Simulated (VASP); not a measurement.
# Hf31GaO63 (a cell with a defect) in VASP: single point with PBE

Aim: the single point of Hf31GaO63 (a cell with a defect) with PBE.

Everything below comes from runs of VASP 6.6.1. Logs are shortened: lines on timing, memory, paths and dates and some standing lists are left out, and cuts for length are marked.

**1. The cell of the first run**

The cell holds a defect, 95 atoms: a = 10.323 Å, b = 10.425 Å, c = 10.705 Å, α = 90.00°, β = 99.66°, γ = 90.00°.

**2. Single point, PBE**

Input file INCAR:

```
SYSTEM = Hf31GaO63
PREC = Accurate
ENCUT = 520
EDIFF = 1E-6
ISMEAR = -1
SIGMA = 0.01
LREAL = Auto
LASPH = .TRUE.
NELM = 120
ALGO = Normal
ISIF = 2
LWAVE = .FALSE.
LCHARG = .FALSE.
GGA = PE
NBANDS = 404
NELECT = 700.0
GGA_COMPAT = .FALSE.
```

Input file KPOINTS:

```
regular mesh
0
G
  1 1 1
  0 0 0
```

Input file POSCAR:

```
Hf31GaO63
1.0
   10.3232443400      0.0000000000     -0.0100672100
    0.0000000000     10.4249879500      0.0000000000
   -1.7858212400      0.0000000000     10.5551946600
Hf O Ga
31 63 1
Direct
    0.1397159427      0.2301269806      0.3541686032
    0.3663393099      0.4808777741      0.3985545649
    0.3635378103      0.2706495215      0.1470458728
    0.1386078330      0.0204140284      0.1043102879
    0.1408504658      0.2272314377      0.8548256344
    0.3613874885      0.4788185870      0.8962024357
    0.3639243839      0.2743144658      0.6462250032
    0.1343107487      0.0277086172      0.6022303083
    0.1376822733      0.7282986835      0.3516335980
    0.3646364757      0.9783884690      0.3947889173
    0.3641782026      0.7701204105      0.1458883808
    0.1412505697      0.5197893778      0.1062766756
    0.1330607642      0.7266238615      0.8539896081
    0.3611147090      0.9787872225      0.8958138360
    0.3440568775      0.7808362023      0.6403105684
    0.1374466786      0.5213836242      0.6038345961
    0.6385433669      0.2297702416      0.3563879655
    0.8625722337      0.4818656889      0.3971124959
    0.8621484214      0.2678803096      0.1508296607
    0.6386035003      0.0207436211      0.1057507693
    0.6365926720      0.2280216545      0.8559763229
    0.8676931863      0.4689560337      0.9053833262
    0.8617803412      0.2760145157      0.6480038449
    0.6389410447      0.0235617539      0.6051969253
    0.6406468456      0.7259239086      0.3566269167
    0.8623174173      0.9785666947      0.3946920227
    0.8635097911      0.7710822342      0.1446368526
    0.6378542191      0.5201764286      0.1032432321
    0.6332076343      0.7354350947      0.8609574647
    0.8633130549      0.9802226198      0.8956050986
    0.8557278254      0.7735715416      0.6389533314
    0.2285267611      0.3739682020      0.4889787250
    0.2769494552      0.1211281976      0.2618139407
    0.2783943524      0.1262847503      0.0117250945
    0.2258114762      0.3780190461      0.2388111610
    0.0342845327      0.1619665181      0.1752771227
    0.4677864916      0.4133176000      0.0754836202
    0.4679685225      0.3375992391      0.3269540021
    0.0328859161      0.0872467196      0.4240583157
    0.2259684038      0.3699046961      0.9894988399
    0.2768678614      0.1209508352      0.7615356747
    0.2756823916      0.1302822609      0.5120913945
    0.2253900099      0.3797727171      0.7394525918
    0.0334738633      0.1662313672      0.6748222290
    0.4667649473      0.4200758812      0.5809739392
    0.4676069873      0.3367159767      0.8272228774
    0.0367562029      0.0825309347      0.9227257617
    0.2219574678      0.8745451835      0.4871294806
    0.2771930547      0.6208594227      0.2622332084
    0.2731584873      0.6267690698      0.0116438349
    0.2266240079      0.8776904150      0.2372247554
    0.0341554361      0.6620457533      0.1733622078
    0.4693240308      0.9090637846      0.0706434895
    0.4687535450      0.8370060514      0.3237672208
    0.0381884084      0.5847048485      0.4231953644
    0.2254841986      0.8697983195      0.9857204279
    0.2763374449      0.6245595708      0.7596051239
    0.2785543657      0.6329317628      0.5131408221
    0.2187836005      0.8804572287      0.7349327786
    0.0285719245      0.6613590378      0.6754287220
    0.4684650529      0.9066216714      0.5750610322
    0.4622033844      0.8312219680      0.8151910387
    0.0306704430      0.5833874369      0.9239499678
    0.7232714603      0.3735257075      0.4914691290
    0.7757065551      0.1220049372      0.2633249590
    0.7757891154      0.1261385631      0.0136198371
    0.7243509808      0.3789564092      0.2410074163
    0.5338613153      0.1624356794      0.1762588521
    0.9690028539      0.4086164915      0.0764226697
    0.9680761750      0.3358824986      0.3259289797
    0.5329765629      0.0869780382      0.4263754229
    0.7250503956      0.3681316485      0.9922955068
    0.7758690129      0.1283051843      0.7636976007
    0.7756037066      0.1305197672      0.5131838246
    0.7360255766      0.3958543664      0.7406149271
    0.5344716802      0.1660073861      0.6749638323
    0.9693479920      0.4131247941      0.5745620830
    0.9698948663      0.3317525178      0.8291785625
    0.5341036938      0.0840372194      0.9238847078
    0.7225562486      0.8740318016      0.4876337473
    0.7767277030      0.6209682957      0.2548675385
    0.7767869500      0.6272746819     -0.0003704264
    0.7265017211      0.8786285456      0.2382280883
    0.5334661004      0.6598443119      0.1782658280
    0.9687178690      0.9126088246      0.0741066661
    0.9677886266      0.8367120463      0.3229133181
    0.5372869685      0.5898607298      0.4358777009
    0.7266092486      0.8718811996      0.9906354420
    0.6621227180      0.6476636743      0.7031110242
    0.7892597959      0.6322458147      0.5033699344
    0.7275247394      0.8867866365      0.7412363671
    0.9649783509      0.9131387054      0.5741035419
    0.9597992206      0.8284087273      0.8254268899
    0.5289185135      0.5913260552      0.9258748937
    0.6345030969      0.5016587094      0.5926732644
```

Potentials or basis: VASP PAW PBE potentials, release 64 (Hf_pv, O, Ga_d).

Command:

```sh
$ cat potpaw_PBE.64/Hf_pv/POTCAR potpaw_PBE.64/O/POTCAR potpaw_PBE.64/Ga_d/POTCAR > POTCAR
$ mpirun -np 1 vasp_gam > vasp.out
```

OUTCAR:

```text
SYSTEM = Hf31GaO63
   PREC = Accurate
   ENCUT = 520
   EDIFF = 1E-6
   ISMEAR = -1
   LREAL = Auto
   LASPH = .TRUE.
   NELM = 120
   ISIF = 2
   GGA = PE
   NELECT = 700.0

 ion  position               nearest neighbor table
   1  0.140  0.230  0.354-  70 2.07  39 2.07  36 2.16  32 2.17  33 2.18  35 2.25  42 2.26  19 3.32
                             8 3.40   4 3.45  10 3.48   3 3.49   2 3.49   7 3.59
   2  0.366  0.481  0.399-  38 2.05  87 2.08  45 2.15  49 2.16  32 2.16  58 2.28  35 2.31  95 3.18
                             7 3.42   3 3.47   9 3.48   1 3.49  16 3.51  12 3.59
   3  0.364  0.271  0.147-  37 2.06  68 2.07  38 2.16  35 2.17  34 2.17  33 2.26  40 2.26  17 3.34
                            12 3.44   6 3.45   2 3.47   4 3.47   1 3.49   5 3.59
   4  0.139  0.020  0.104-  36 2.05  85 2.06  47 2.15  51 2.15  34 2.18  33 2.28  56 2.29  30 3.33
                             5 3.44   1 3.45   3 3.47  11 3.48  14 3.49  10 3.59
   5  0.141  0.227  0.855-  78 2.05  47 2.05  44 2.15  40 2.15  41 2.16  34 2.27  43 2.28  23 3.36
                             8 3.40  14 3.43   4 3.44   6 3.45   7 3.50   3 3.59
   6  0.361  0.479  0.896-  46 2.05  94 2.07  37 2.16  40 2.17  57 2.19  43 2.25  50 2.26  28 3.33
                             7 3.43   3 3.45   5 3.45  13 3.48  12 3.48  16 3.59
   7  0.364  0.274  0.646-  45 2.04  76 2.07  46 2.15  42 2.17  43 2.17  32 2.25  41 2.29  21 3.33
                             2 3.42   6 3.43  16 3.46   8 3.47   5 3.50   1 3.59
   8  0.134  0.028  0.602-  44 2.01  92 2.10  39 2.11  42 2.16  59 2.17  41 2.28  48 2.29  26 3.32
                            15 3.34   1 3.40   5 3.40   7 3.47  10 3.55  14 3.63
   9  0.138  0.728  0.352-  55 2.04  86 2.07  52 2.14  49 2.17  48 2.18  51 2.27  58 2.29  27 3.32
                            12 3.41  16 3.46   2 3.48  10 3.48  15 3.49  11 3.50
  10  0.365  0.978  0.395-  54 2.04  71 2.05  33 2.15  61 2.18  48 2.19  51 2.27  42 2.31  24 3.34
                            15 3.37  11 3.44   1 3.48   9 3.48   8 3.55   4 3.59
  11  0.364  0.770  0.146-  53 2.05  84 2.07  54 2.14  51 2.17  50 2.17  49 2.27  56 2.29  25 3.36
                            10 3.44  14 3.45  12 3.46   4 3.48   9 3.50  13 3.63
  12  0.141  0.520  0.106-  52 2.05  69 2.10  35 2.13  50 2.14  63 2.19  49 2.25  40 2.27  22 3.29
                             9 3.41   3 3.44  13 3.45  11 3.46   6 3.48   2 3.59
  13  0.133  0.727  0.854-  63 2.04  93 2.06  60 2.14  56 2.16  57 2.20  50 2.28  59 2.31  31 3.39
                            16 3.43  12 3.45  15 3.46   6 3.48  14 3.51  11 3.63
  14  0.361  0.979  0.896-  79 2.07  62 2.12  53 2.14  41 2.14  56 2.15  34 2.23  59 2.31  20 3.36
                            15 3.41   5 3.43  11 3.45   4 3.49  13 3.51   8 3.63  29 3.85
  15  0.344  0.781  0.640-  61 2.04  59 2.05  58 2.09  62 2.12  48 2.13  57 2.25   8 3.34  10 3.37
                            14 3.41  16 3.43  13 3.46   9 3.49  29 3.51
  16  0.137  0.521  0.604-  77 2.05  60 2.07  55 2.14  43 2.16  58 2.21  32 2.27  57 2.28  18 3.32
                            15 3.43  13 3.43   9 3.46   7 3.46   2 3.51   6 3.59
  17  0.639  0.230  0.356-  71 2.06  38 2.07  64 2.16  68 2.16  65 2.18  74 2.26  67 2.26   3 3.34
                            24 3.42  20 3.46  19 3.47  26 3.47  18 3.48  23 3.59
  18  0.863  0.482  0.397-  55 2.08  70 2.09  90 2.15  77 2.15  81 2.18  64 2.20  67 2.28  16 3.32
                            25 3.40  23 3.44  19 3.45  17 3.48  28 3.60
  19  0.862  0.268  0.151-  36 2.07  69 2.07  70 2.13  66 2.17  67 2.18  65 2.22  72 2.27   1 3.32
                            22 3.37  20 3.44  18 3.45  17 3.47  28 3.48  21 3.62
  20  0.639  0.021  0.106-  68 2.05  53 2.08  83 2.14  66 2.16  79 2.16  88 2.26  65 2.27  14 3.36
                            21 3.44  19 3.44  17 3.46  27 3.47  30 3.52  26 3.56
  21  0.637  0.228  0.856-  79 2.04  46 2.06  76 2.14  73 2.14  72 2.16  66 2.29  75 2.46   7 3.33
                            24 3.43  20 3.44  22 3.44  30 3.46  23 3.51  19 3.62
  22  0.868  0.469  0.905-  78 2.03  63 2.04  69 2.05  72 2.14  75 2.18  82 2.22  12 3.29  19 3.37
                            23 3.40  21 3.44  28 3.48  29 3.66
  23  0.862  0.276  0.648-  77 2.05  44 2.09  78 2.15  75 2.16  74 2.18  73 2.25  64 2.25  95 3.30
                             5 3.36  22 3.40  18 3.44  24 3.47  21 3.51  17 3.59
  24  0.639  0.024  0.605-  76 2.05  61 2.12  91 2.13  71 2.14  74 2.16  80 2.26  73 2.29  10 3.34
                            31 3.41  17 3.42  21 3.43  23 3.47  26 3.52  30 3.58
  25  0.641  0.726  0.357-  87 2.04  54 2.10  84 2.15  80 2.16  81 2.21  90 2.23  83 2.30  11 3.36
                            18 3.40  28 3.45  26 3.47  31 3.47  27 3.52
  26  0.862  0.979  0.395-  86 2.06  39 2.07  65 2.14  92 2.14  80 2.18  83 2.25  74 2.30   8 3.32
[... 378 lines left out ...]
   ISIF   =      2    stress and relaxation
   ISYM   =      2    0-nonsym 1-usesym 2-fastsym
   POTIM  = 0.5000    time-step for ionic-motion
   TEBEG  =    0.0;   TEEND  =   0.0 temperature during run
   PSTRESS=    0.0 pullay stress
   NELECT =     700.0000    total number of electrons
   NUPDOWN=      -1.0000    fix difference up-down
   EMIN   =  10.00;   EMAX   =-10.00  energy-range for DOS
   EFERMI =   0.00;   METHOD = LEGACY
   ISMEAR =    -1;   SIGMA  =   0.01  broadening in eV -4-tet -1-fermi 0-gaus
   EFERMI_NEDOS =   21; number of points for ismear=-14 and -15
   IALGO  =     38    algorithm
   IMIX   =      4    mixing-type and parameters
     AMIX     =   0.40;   BMIX     =  1.00
     AMIX_MAG =   1.60;   BMIX_MAG =  1.00
  volume/ion in A,a.u.               =      11.96        80.68
  Fermi-wavevector in a.u.,A,eV,Ry     =   1.393195  2.632758 26.408822  1.940994
  Thomas-Fermi vector in A             =   2.516865
   LORBIT       =      0    0 simple, 1 ext, 2 COOP (PROOUT), +10 PAW based schemes
   GGA     = PE    functional components
   LHFCALC =     F    Hartree Fock is set to
   AEXX    =    0.0000 exact exchange contribution
   IVDW    =     0    specifies the selected vdW correction
   LEPSILON=     F    determine dielectric tensor
   LRPA    =     F    only Hartree local field effects (RPA)
 non-spin polarized calculation
  energy-cutoff  :      520.00
  volume of cell :     1135.76
 maximum number of plane-waves:     15281
 NGX is ok and might be reduce to    80
   NGX = 39   NGY = 39   NGZ = 39

 number of electron     700.0000002 magnetization

 Free energy of the ion-electron system (eV)
  ---------------------------------------------------
  ext. energy  EPLUGINS =         0.00000000
  ---------------------------------------------------
  free energy    TOTEN  =      -959.09450774 eV

  energy without entropy =     -959.09450774  energy(sigma->0) =     -959.09450774

 E-fermi :   3.1141     XC(G=0): -11.2091

 val. band max:        2.8445219180   @ k =   0.0000   0.0000   0.0000
 cond. band min:       6.7622344633   @ k =   0.0000   0.0000   0.0000
 fundamental gap:      3.9177125453
 Fermi energy:         3.1141366589

 k-point     1 :       0.0000    0.0000    0.0000
  band No.  band energies     occupation
      1     -27.0218      2.00000
      2     -26.9159      2.00000
      3     -26.8649      2.00000
      4     -26.8256      2.00000
      5     -26.8022      2.00000
      6     -26.7701      2.00000
[... 354 lines left out ...]
    361       7.5452      0.00000
    362       7.5911      0.00000
 [bands above 362 left out]

------------------------ aborting loop because EDIFF is reached ----------------------------------------

  FORCE on cell =-STRESS in cart. coord.  units (eV):
  Direction    XX          YY          ZZ          XY          YZ          ZX
  --------------------------------------------------------------------------------------
  -------------------------------------------------------------------------------------
  Total      -29.0804481    -31.4544045    -31.6282085     -4.0512089     -3.6188675     -2.1155454
  in kB      -41.0228022    -44.3716620    -44.6168413     -5.7149031     -5.1050136     -2.9843281
  external PRESSURE =     -43.3371018 kB  Pullay stress =       0.0000000 kB

 VOLUME and BASIS-vectors are now :
 -----------------------------------------------------------------------------
  energy-cutoff  :      520.00
  volume of cell :     1135.76
      direct lattice vectors                 reciprocal lattice vectors
    10.323244340  0.000000000 -0.010067210     0.096884757  0.000000000  0.016391821
     0.000000000 10.424987950  0.000000000     0.000000000  0.095923372  0.000000000
    -1.785821240  0.000000000 10.555194660     0.000092406  0.000000000  0.094755715

 POSITION                                       TOTAL-FORCE (eV/Angst)
 -----------------------------------------------------------------------------------
      0.80984      2.39907      3.73691        -0.062122     -0.022500     -0.062653
      3.07006      5.01315      4.20313         0.048573     -0.004871      0.078920
      3.49029      2.82152      1.54844         0.057747      0.023973      0.053389
      1.24460      0.21282      1.09962        -0.057527      0.007104     -0.061145
     -0.07253      2.36888      9.02143        -0.062301     -0.010148     -0.058714
      2.13023      4.99168      9.45595         0.071136     -0.018392      0.057878
[... 87 lines left out ...]
      3.80671      6.16457      9.76747         0.032022     -0.021652     -0.013920
      5.49172      5.22979      6.24939         0.040268     -0.026254      0.010165
 -----------------------------------------------------------------------------------
    total drift:                               -0.006942      0.036084     -0.010665

  FREE ENERGIE OF THE ION-ELECTRON SYSTEM (eV)
  ---------------------------------------------------
  free  energy   TOTEN  =      -959.0945077350 eV

  energy  without entropy=     -959.0945077350  energy(sigma->0) =     -959.09450774
```

It took 28 min on 1 thread of Intel Xeon 8259CL, shared host; peak memory 1.1 GiB.

Results:

- Free energy: -959.0945 eV
- Largest force: 0.590 eV/Å

Forces in eV/Å, atoms in the order of the input:
```
Hf  -0.062 -0.022 -0.063
Hf   0.049 -0.005  0.079
Hf   0.058  0.024  0.053
Hf  -0.058  0.007 -0.061
Hf  -0.062 -0.010 -0.059
Hf   0.071 -0.018  0.058
Hf   0.051  0.025  0.061
Hf  -0.100  0.009 -0.073
Hf  -0.063 -0.024 -0.072
Hf   0.056 -0.015  0.034
Hf   0.053  0.013  0.068
Hf  -0.059  0.006 -0.051
Hf  -0.094 -0.021 -0.047
Hf   0.065 -0.007  0.067
Hf  -0.152  0.127  0.003
Hf  -0.078  0.002 -0.067
Hf  -0.062 -0.017 -0.059
Hf   0.074  0.006  0.051
Hf   0.066  0.014  0.061
Hf  -0.049  0.015 -0.059
Hf  -0.054 -0.022 -0.055
Hf   0.048 -0.106  0.094
Hf   0.072  0.010  0.065
Hf  -0.054  0.019 -0.067
Hf  -0.048 -0.004 -0.057
Hf   0.045 -0.034  0.065
Hf   0.067  0.037  0.076
Hf  -0.077  0.003 -0.042
Hf   0.047  0.027  0.011
Hf   0.051 -0.027  0.053
Hf  -0.007  0.024 -0.022
O    0.060  0.004 -0.003
O   -0.040  0.001  0.009
O   -0.035 -0.003 -0.004
O    0.039 -0.002 -0.018
O    0.018  0.011  0.035
O   -0.017  0.015 -0.041
O   -0.010  0.014 -0.019
O   -0.003 -0.004  0.041
O    0.045 -0.003 -0.009
O   -0.055 -0.004  0.019
O   -0.071  0.011  0.015
O    0.042  0.013 -0.010
O    0.014  0.008  0.038
O   -0.192 -0.065 -0.018
O   -0.027 -0.011 -0.026
O    0.010  0.001  0.037
O    0.026 -0.002  0.010
O   -0.041 -0.002  0.017
O   -0.054 -0.006  0.004
O    0.041  0.003 -0.017
O    0.022  0.015  0.034
O   -0.015  0.008 -0.040
O   -0.024 -0.006 -0.049
O    0.029 -0.016  0.023
O    0.048 -0.001 -0.018
O   -0.071  0.012 -0.005
O   -0.056  0.036  0.017
O    0.032  0.009 -0.020
O    0.001  0.008  0.036
O   -0.057  0.002 -0.040
O    0.012 -0.045 -0.080
O    0.006 -0.006  0.029
O    0.105 -0.086 -0.073
O   -0.041 -0.005  0.006
O   -0.048  0.010  0.014
O    0.043 -0.010 -0.004
O    0.010  0.011  0.037
O   -0.038  0.032 -0.058
O   -0.010 -0.016 -0.042
O    0.000 -0.007  0.037
O    0.053  0.015 -0.014
O   -0.043 -0.003  0.003
O   -0.070  0.015  0.005
O    0.072 -0.201  0.121
O    0.005  0.012  0.032
O   -0.034  0.019 -0.032
O   -0.010  0.020 -0.035
O    0.013 -0.014  0.026
O    0.016 -0.021  0.025
O   -0.043 -0.009 -0.035
O   -0.038 -0.002  0.014
O    0.044  0.010 -0.010
O    0.011 -0.004  0.028
O   -0.018  0.018 -0.034
O   -0.020 -0.022 -0.034
O   -0.028  0.079 -0.045
O    0.025 -0.016 -0.001
O    0.522  0.055  0.270
O    0.091  0.079 -0.156
O   -0.001  0.065  0.012
O   -0.074  0.000 -0.020
O   -0.040 -0.006 -0.025
O    0.032 -0.022 -0.014
Ga   0.040 -0.026  0.010
```

Caveat: the k points lie up to 0.62 Å⁻¹ apart; the cell carries a net charge on a neutralising background, which shifts energy and pressure; the cell is charged against a uniform background, so pressure and absolute levels hang on convention; spin-orbit coupling is left out, which moves the levels of the heavy elements.
